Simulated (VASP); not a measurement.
**ZrGeSe: relaxation of cell and atoms with PBEsol**

The system is ZrGeSe.

```xyz
6
Lattice="3.6824 0.0000 0.0000 0.0000 3.6824 0.0000 0.0000 0.0000 8.2735" Properties=species:S:1:pos:R:3 pbc="T T T"
Zr    0.0000    1.8412    2.1756
Zr    1.8412    0.0000    6.0979
Ge    0.0000    0.0000    0.0000
Ge    1.8412    1.8412    0.0000
Se    3.6824    1.8412    5.1294
Se    1.8412    0.0000    3.1441
```

| Property | Result |
| --- | --- |
| Program | VASP 6.6.1 |
| Task | relaxation of cell and atoms |
| Functional | PBEsol |
| Potentials or basis | VASP PAW PBE potentials, release 64 (Zr_sv, Ge_d, Se) |
| Cutoff | 600 eV |
| k mesh | 10 × 10 × 6 |
| Occupations | methfessel-paxton, width 0.1 eV |
| Spin | no spin polarisation |
| Further INCAR settings | ALGO = Normal; EDIFF = 1e-07; IBRION = 2; EDIFFG = -0.005; NSW = 90; ISIF = 3 |

```yaml
Pressure_after_relaxing: 0.0 GPa
Band_gap_on_the_k_mesh: none (metal or under the smearing width)
```

Final structure:
```xyz
6
Lattice="3.6824 0.0000 0.0000 0.0000 3.6824 0.0000 0.0000 0.0000 8.2735" Properties=species:S:1:pos:R:3 pbc="T T T"
Zr    0.0000    1.8412    2.1756
Zr    1.8412    0.0000    6.0979
Ge    0.0000    0.0000    0.0000
Ge    1.8412    1.8412    0.0000
Se    0.0000    1.8412    5.1294
Se    1.8412    0.0000    3.1441
```

Levels at points of the mesh, in eV from the Fermi level:
```tsv
k point	band 30	band 31	band 32	band 33	band 34	band 35
(0.00, 0.00, 0.00)	-1.79	-1.79	-0.90	-0.34	0.14	1.06
(0.50, 0.00, 0.00)	-1.94	-0.66	-0.66	0.52	0.52	1.80
(0.50, 0.50, 0.00)	-3.70	-2.32	-2.32	2.67	2.67	2.67
(0.00, 0.00, 0.50)	-2.53	-1.71	-1.71	0.06	0.67	1.10
(0.50, 0.00, 0.50)	-1.82	-0.40	-0.40	0.70	0.70	1.73
(0.50, 0.50, 0.50)	-3.52	-2.31	-2.31	1.25	1.25	2.67
```

It took 2.1 min on 2 MPI ranks on Intel(R) Xeon(R) 6975P-C (Granite Rapids) (shared host), peak memory 0.51 GiB a rank.

Caveat: the relaxation stopped at its first step, so nothing moved; the PAW data sets were made with another functional, which shifts forces and pressure a little.
